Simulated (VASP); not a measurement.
# NbRu3 (Pm-3m) in VASP: single point with r2SCAN

Aim: the single point of NbRu3 with r2SCAN.

Everything below comes from runs of VASP 6.6.1. Logs are shortened: lines on timing, memory, paths and dates and some standing lists are left out, and cuts for length are marked.

## Step 1: The crystal as given

It takes space group Pm-3m (No. 221, cubic). The conventional cell has a = 3.879 Å, b = 3.879 Å, c = 3.879 Å, α = 90.00°, β = 90.00°, γ = 90.00°. Nb (site symmetry m-3m) is surrounded by 12 Ru at 2.74 Å. Around Ru (site symmetry 4/mmm) lie 4 Nb at 2.74 Å and 8 Ru at 2.74 Å.

## Step 2: Single point, r2SCAN

Input file POSCAR:

```
NbRu3
1.0
    3.8787290000      0.0000000000      0.0000000000
    0.0000000000      3.8787290000      0.0000000000
    0.0000000000      0.0000000000      3.8787290000
Nb Ru
1 3
Direct
    0.0000000000      0.0000000000      0.0000000000
    0.0000000000      0.5000000000      0.5000000000
    0.5000000000      0.0000000000      0.5000000000
    0.5000000000      0.5000000000      0.0000000000
```

Input file INCAR.step1:

```
PREC     = Accurate       # precision mode
ENCUT    = 520            # plane-wave cutoff, eV
ISMEAR   = 1              # smearing method
SIGMA    = 0.0209         # smearing width, eV
LREAL    = False          # projectors in reciprocal space
LASPH    = True           # aspherical terms in the spheres
NELM     = 60             # most SCF steps
NBANDS   = 36             # bands
GGA      = PE             # functional
ALGO     = Normal         # electronic algorithm
EDIFF    = 1E-4           # SCF threshold, eV
LWAVE    = True           # write WAVECAR
LCHARG   = False          # write CHGCAR
```

Input file INCAR.step2:

```
PREC     = Accurate       # precision mode
ENCUT    = 520            # plane-wave cutoff, eV
EDIFF    = 1E-6           # SCF threshold, eV
ISMEAR   = 1              # smearing method
SIGMA    = 0.0209         # smearing width, eV
LREAL    = False          # projectors in reciprocal space
LASPH    = True           # aspherical terms in the spheres
NELM     = 60             # most SCF steps
ALGO     = Normal         # electronic algorithm
ISIF     = 2              # what is computed and relaxed
LWAVE    = False          # write WAVECAR
LCHARG   = True           # write CHGCAR
METAGGA  = R2SCAN         # meta-GGA
LMIXTAU  = True         
LELF     = True           # ELF
LVHAR    = True         
NBANDS   = 36             # bands
ISTART   = 1
```

Input file KPOINTS:

```
Automatic mesh
0
Gamma
  7 7 7
```

Potentials or basis: VASP PAW PBE potentials, release 64 (Nb_sv, Ru_pv).

Command:

```bash
> cat potpaw_PBE.64/Nb_sv/POTCAR potpaw_PBE.64/Ru_pv/POTCAR > POTCAR
> cp INCAR.step1 INCAR
> mpirun -np 1 vasp_std > vasp.out
> cp INCAR.step2 INCAR
> mpirun -np 1 vasp_std > vasp.out
```

OUTCAR:

```text
PREC = Accurate
   ENCUT = 520
   EDIFF = 1E-6
   ISMEAR = 1
   LREAL = False
   LASPH = True
   NELM = 60
   ISIF = 2
   METAGGA = R2SCAN
   ISTART = 1

 ion  position               nearest neighbor table
   1  0.000  0.000  0.000-   2 2.74   3 2.74   4 2.74   2 2.74   3 2.74   2 2.74   4 2.74   2 2.74
                             3 2.74   4 2.74   3 2.74   4 2.74
   2  0.000  0.500  0.500-   1 2.74   3 2.74   4 2.74   1 2.74   4 2.74   1 2.74   3 2.74   1 2.74
                             3 2.74   4 2.74   4 2.74   3 2.74
   3  0.500  0.000  0.500-   1 2.74   2 2.74   4 2.74   1 2.74   4 2.74   2 2.74   4 2.74   4 2.74
                             1 2.74   2 2.74   1 2.74   2 2.74
   4  0.500  0.500  0.000-   1 2.74   2 2.74   3 2.74   2 2.74   3 2.74   1 2.74   3 2.74   3 2.74
                             1 2.74   2 2.74   2 2.74   1 2.74

  LATTYP: Found a simple cubic cell.
 ALAT       =     3.8787290000

  Lattice vectors:

 A1 = (   3.8787290000,   0.0000000000,   0.0000000000)
 A2 = (   0.0000000000,   3.8787290000,   0.0000000000)
 A3 = (   0.0000000000,   0.0000000000,   3.8787290000)

Analysis of symmetry for initial positions (statically):
=====================================================================
 Subroutine PRICEL returns:
 Original cell was already a primitive cell.

 Routine SETGRP: Setting up the symmetry group for a
 simple cubic supercell.

 Subroutine GETGRP returns: Found 48 space group operations
 (whereof 48 operations were pure point group operations)
 out of a pool of 48 trial point group operations.

The static configuration has the point symmetry O_h .

Analysis of symmetry for dynamics (positions and initial velocities):
=====================================================================
 Subroutine PRICEL returns:
 Original cell was already a primitive cell.

 Routine SETGRP: Setting up the symmetry group for a
 simple cubic supercell.

 Subroutine GETGRP returns: Found 48 space group operations
 (whereof 48 operations were pure point group operations)
 out of a pool of 48 trial point group operations.

The dynamic configuration has the point symmetry O_h .

 Subroutine INISYM returns: Found 48 space group operations
 (whereof 48 operations are pure point group operations),
 and found     1 'primitive' translations

----------------------------------------------------------------------------------------

                                     Primitive cell

  volume of cell :      58.3537

  direct lattice vectors                    reciprocal lattice vectors
     3.878729000  0.000000000  0.000000000     0.257816414  0.000000000  0.000000000
     0.000000000  3.878729000  0.000000000     0.000000000  0.257816414  0.000000000
     0.000000000  0.000000000  3.878729000     0.000000000  0.000000000  0.257816414

  length of vectors
     3.878729000  3.878729000  3.878729000     0.257816414  0.257816414  0.257816414

  position of ions in fractional coordinates (direct lattice)
     0.000000000  0.000000000  0.000000000
     0.000000000  0.500000000  0.500000000
     0.500000000  0.000000000  0.500000000
     0.500000000  0.500000000  0.000000000

  ion indices of the primitive-cell ions
   primitive index   ion index
                 1           1
                 2           2
                 3           3
                 4           4

----------------------------------------------------------------------------------------

 KPOINTS: Automatic mesh

Automatic generation of k-mesh.
 Grid dimensions read from file:
 generate k-points for:    7    7    7

 Generating k-lattice:

  Cartesian coordinates                     Fractional coordinates (reciprocal lattice)
     0.036830916  0.000000000  0.000000000     0.142857143  0.000000000  0.000000000
     0.000000000  0.036830916  0.000000000     0.000000000  0.142857143  0.000000000
     0.000000000  0.000000000  0.036830916     0.000000000  0.000000000  0.142857143

  Length of vectors
     0.036830916  0.036830916  0.036830916

  Shift w.r.t. Gamma in fractional coordinates (k-lattice)
     0.000000000  0.000000000  0.000000000

 Subroutine IBZKPT returns following result:
 ===========================================

 Found     20 irreducible k-points:

 Following reciprocal coordinates:
            Coordinates               Weight
  0.000000  0.000000  0.000000      1.000000
  0.142857  0.000000  0.000000      6.000000
  0.285714  0.000000  0.000000      6.000000
  0.428571  0.000000  0.000000      6.000000
  0.142857  0.142857  0.000000     12.000000
  0.285714  0.142857  0.000000     24.000000
[... 12 lines left out ...]
  0.428571  0.428571  0.285714     24.000000
  0.428571  0.428571  0.428571      8.000000
   k-points           NKPTS =     20   k-points in BZ     NKDIM =     20   number of bands    NBANDS=     36
   number of dos      NEDOS =    301   number of ions     NIONS =      4
   total plane-waves  NPLWV =  27000
   dimension x,y,z NGX =    30 NGY =   30 NGZ =   30
   dimension x,y,z NGXF=    60 NGYF=   60 NGZF=   60
   ions per type =               1   3
   NGX,Y,Z   is equivalent  to a cutoff of  12.86, 12.86, 12.86 a.u.
   NGXF,Y,Z  is equivalent  to a cutoff of  25.72, 25.72, 25.72 a.u.
 SYSTEM =  unknown system
   PREC   = accura    normal or accurate (medium, high low for compatibility)
   ISTART =      1    job   : 0-new  1-cont  2-samecut
   ICHARG =      0    charge: 1-file 2-atom 10-const
   ISPIN  =      1    spin polarized calculation?
   LNONCOLLINEAR =      F non collinear calculations
   LSORBIT =      F    spin-orbit coupling
   LASPH  =      T    aspherical Exc in radial PAW
   ENCUT  =  520.0 eV  38.22 Ry    6.18 a.u.   7.21  7.21  7.21*2*pi/ulx,y,z
   NELM   =     60;   NELMIN=  2; NELMDL=  0     # of ELM steps
   EDIFF  = 0.1E-05   stopping-criterion for ELM
   LREAL  =      F    real-space projection
   EDIFFG = 0.1E-04   stopping-criterion for IOM
   NSW    =      0    number of steps for IOM
   IBRION =     -1    ionic relax: 0-MD 1-quasi-New 2-CG
   NFREE  =      0    steps in history (QN), initial steepest desc. (CG)
   ISIF   =      2    stress and relaxation
   ISYM   =      2    0-nonsym 1-usesym 2-fastsym
   POTIM  = 0.5000    time-step for ionic-motion
   TEBEG  =    0.0;   TEEND  =   0.0 temperature during run
   PSTRESS=    0.0 pullay stress
   NELECT =      55.0000    total number of electrons
   NUPDOWN=      -1.0000    fix difference up-down
   EMIN   =  10.00;   EMAX   =-10.00  energy-range for DOS
   EFERMI =   0.00;   METHOD = LEGACY
   ISMEAR =     1;   SIGMA  =   0.02  broadening in eV -4-tet -1-fermi 0-gaus
   EFERMI_NEDOS =   21; number of points for ismear=-14 and -15
   IALGO  =     38    algorithm
   IMIX   =      4    mixing-type and parameters
     AMIX     =   0.40;   BMIX     =  1.00
     AMIX_MAG =   1.60;   BMIX_MAG =  1.00
  volume/ion in A,a.u.               =      14.59        98.45
  Fermi-wavevector in a.u.,A,eV,Ry     =   1.605116  3.033228 35.053993  2.576396
  Thomas-Fermi vector in A             =   2.701513
   LORBIT       =      0    0 simple, 1 ext, 2 COOP (PROOUT), +10 PAW based schemes
   METAGGA = R2SCAN    functional components
   LHFCALC =     F    Hartree Fock is set to
   AEXX    =    0.0000 exact exchange contribution
   IVDW    =     0    specifies the selected vdW correction
   LEPSILON=     F    determine dielectric tensor
   LRPA    =     F    only Hartree local field effects (RPA)
 non-spin polarized calculation
 Methfessel and Paxton  Order N= 1 SIGMA  =   0.02
  energy-cutoff  :      520.00
  volume of cell :       58.35
 maximum number of plane-waves:      1588
 NGX is ok and might be reduce to    30
   NGX = 15   NGY = 15   NGZ = 15

 number of electron      55.0000010 magnetization

 Free energy of the ion-electron system (eV)
  ---------------------------------------------------
  ext. energy  EPLUGINS =         0.00000000
  ---------------------------------------------------
  free energy    TOTEN  =      -101.76426073 eV

  energy without entropy =     -101.76330928  energy(sigma->0) =     -101.76394358

 E-fermi :  12.2091     XC(G=0): -14.9019

 val. band max:       12.1979845943   @ k =   0.4286   0.1429   0.0000
 cond. band min:      12.2115893013   @ k =   0.1429   0.1429   0.1429
 fundamental gap:      0.0136047069
 Fermi energy:        12.2090879356

 k-point     1 :       0.0000    0.0000    0.0000
  band No.  band energies     occupation
      1     -44.4994      2.00000
      2     -31.9845      2.00000
      3     -31.9845      2.00000
      4     -31.9845      2.00000
      5     -31.5553      2.00000
      6     -31.5553      2.00000
[... 28 lines left out ...]
     35      16.9923      0.00000
     36      16.9923      0.00000

 k-point     2 :       0.1429    0.0000    0.0000
  band No.  band energies     occupation
      1     -44.4997      2.00000
      2     -31.9667      2.00000
      3     -31.9667      2.00000
      4     -31.9546      2.00000
      5     -31.5614      2.00000
      6     -31.5614      2.00000
[... 28 lines left out ...]
     35      16.9722      0.00000
     36      18.4143      0.00000

 k-point     3 :       0.2857    0.0000    0.0000
  band No.  band energies     occupation
      1     -44.5004      2.00000
      2     -31.9205      2.00000
      3     -31.9205      2.00000
      4     -31.8703      2.00000
      5     -31.5823      2.00000
      6     -31.5823      2.00000
[... 28 lines left out ...]
     35      16.9336      0.00000
     36      20.4925      0.00000

 k-point     4 :       0.4286    0.0000    0.0000
  band No.  band energies     occupation
      1     -44.5010      2.00000
      2     -31.8734      2.00000
      3     -31.8734      2.00000
      4     -31.7480      2.00000
      5     -31.6115      2.00000
      6     -31.6115      2.00000
[... 28 lines left out ...]
     35      16.9078      0.00000
     36      22.5069      0.00000

 k-point     5 :       0.1429    0.1429    0.0000
  band No.  band energies     occupation
      1     -44.4999      2.00000
      2     -31.9738      2.00000
      3     -31.9486      2.00000
      4     -31.9054      2.00000
      5     -31.5951      2.00000
      6     -31.5660      2.00000
[... 499 lines left out ...]
 k-point    18 :       0.4286    0.2857    0.2857
  band No.  band energies     occupation
      1     -44.4977      2.00000
      2     -32.0815      2.00000
      3     -31.8334      2.00000
      4     -31.8310      2.00000
      5     -31.7859      2.00000
      6     -31.5782      2.00000
[... 28 lines left out ...]
     35      16.2760      0.00000
     36      18.5851      0.00000

 k-point    19 :       0.4286    0.4286    0.2857
  band No.  band energies     occupation
      1     -44.4964      2.00000
      2     -32.1253      2.00000
      3     -31.8850      2.00000
      4     -31.8400      2.00000
      5     -31.8361      2.00000
      6     -31.5096      2.00000
[... 28 lines left out ...]
     35      16.2938      0.00000
     36      17.4518      0.00000

 k-point    20 :       0.4286    0.4286    0.4286
  band No.  band energies     occupation
      1     -44.4947      2.00000
      2     -32.1860      2.00000
      3     -31.8938      2.00000
      4     -31.8938      2.00000
      5     -31.8934      2.00000
      6     -31.4325      2.00000
[... 28 lines left out ...]
     35      16.3845      0.00000
     36      16.5331      0.00000

------------------------ aborting loop because EDIFF is reached ----------------------------------------

  FORCE on cell =-STRESS in cart. coord.  units (eV):
  Direction    XX          YY          ZZ          XY          YZ          ZX
  --------------------------------------------------------------------------------------
  -------------------------------------------------------------------------------------
  Total       -0.3307967     -0.3307967     -0.3307967     -0.0000000     -0.0000000     -0.0000000
  in kB       -9.0824579     -9.0824579     -9.0824579     -0.0000000     -0.0000000     -0.0000000
  external PRESSURE =      -9.0824579 kB  Pullay stress =       0.0000000 kB

 VOLUME and BASIS-vectors are now :
 -----------------------------------------------------------------------------
  energy-cutoff  :      520.00
  volume of cell :       58.35
      direct lattice vectors                 reciprocal lattice vectors
     3.878729000  0.000000000  0.000000000     0.257816414  0.000000000  0.000000000
     0.000000000  3.878729000  0.000000000     0.000000000  0.257816414  0.000000000
     0.000000000  0.000000000  3.878729000     0.000000000  0.000000000  0.257816414

 POSITION                                       TOTAL-FORCE (eV/Angst)
 -----------------------------------------------------------------------------------
      0.00000      0.00000      0.00000         0.000000      0.000000      0.000000
      0.00000      1.93936      1.93936         0.000000      0.000000      0.000000
      1.93936      0.00000      1.93936         0.000000      0.000000      0.000000
      1.93936      1.93936      0.00000         0.000000      0.000000      0.000000
 -----------------------------------------------------------------------------------
    total drift:                                0.000000      0.000000     -0.000000

  FREE ENERGIE OF THE ION-ELECTRON SYSTEM (eV)
  ---------------------------------------------------
  free  energy   TOTEN  =      -101.7642607276 eV

  energy  without entropy=     -101.7633092788  energy(sigma->0) =     -101.76394358
```

Run time: 75 s. Hardware: 1 thread of Intel Xeon 6975P-C (Granite Rapids), shared host; peak memory 0.19 GiB.

Results:

```yaml
Free_energy: -101.7643 eV
Pressure: -0.9 GPa
Band_gap_on_the_k_mesh: none (metal or under the smearing width)
```

Caveat: the PAW data sets were made with another functional, which shifts forces and pressure a little.
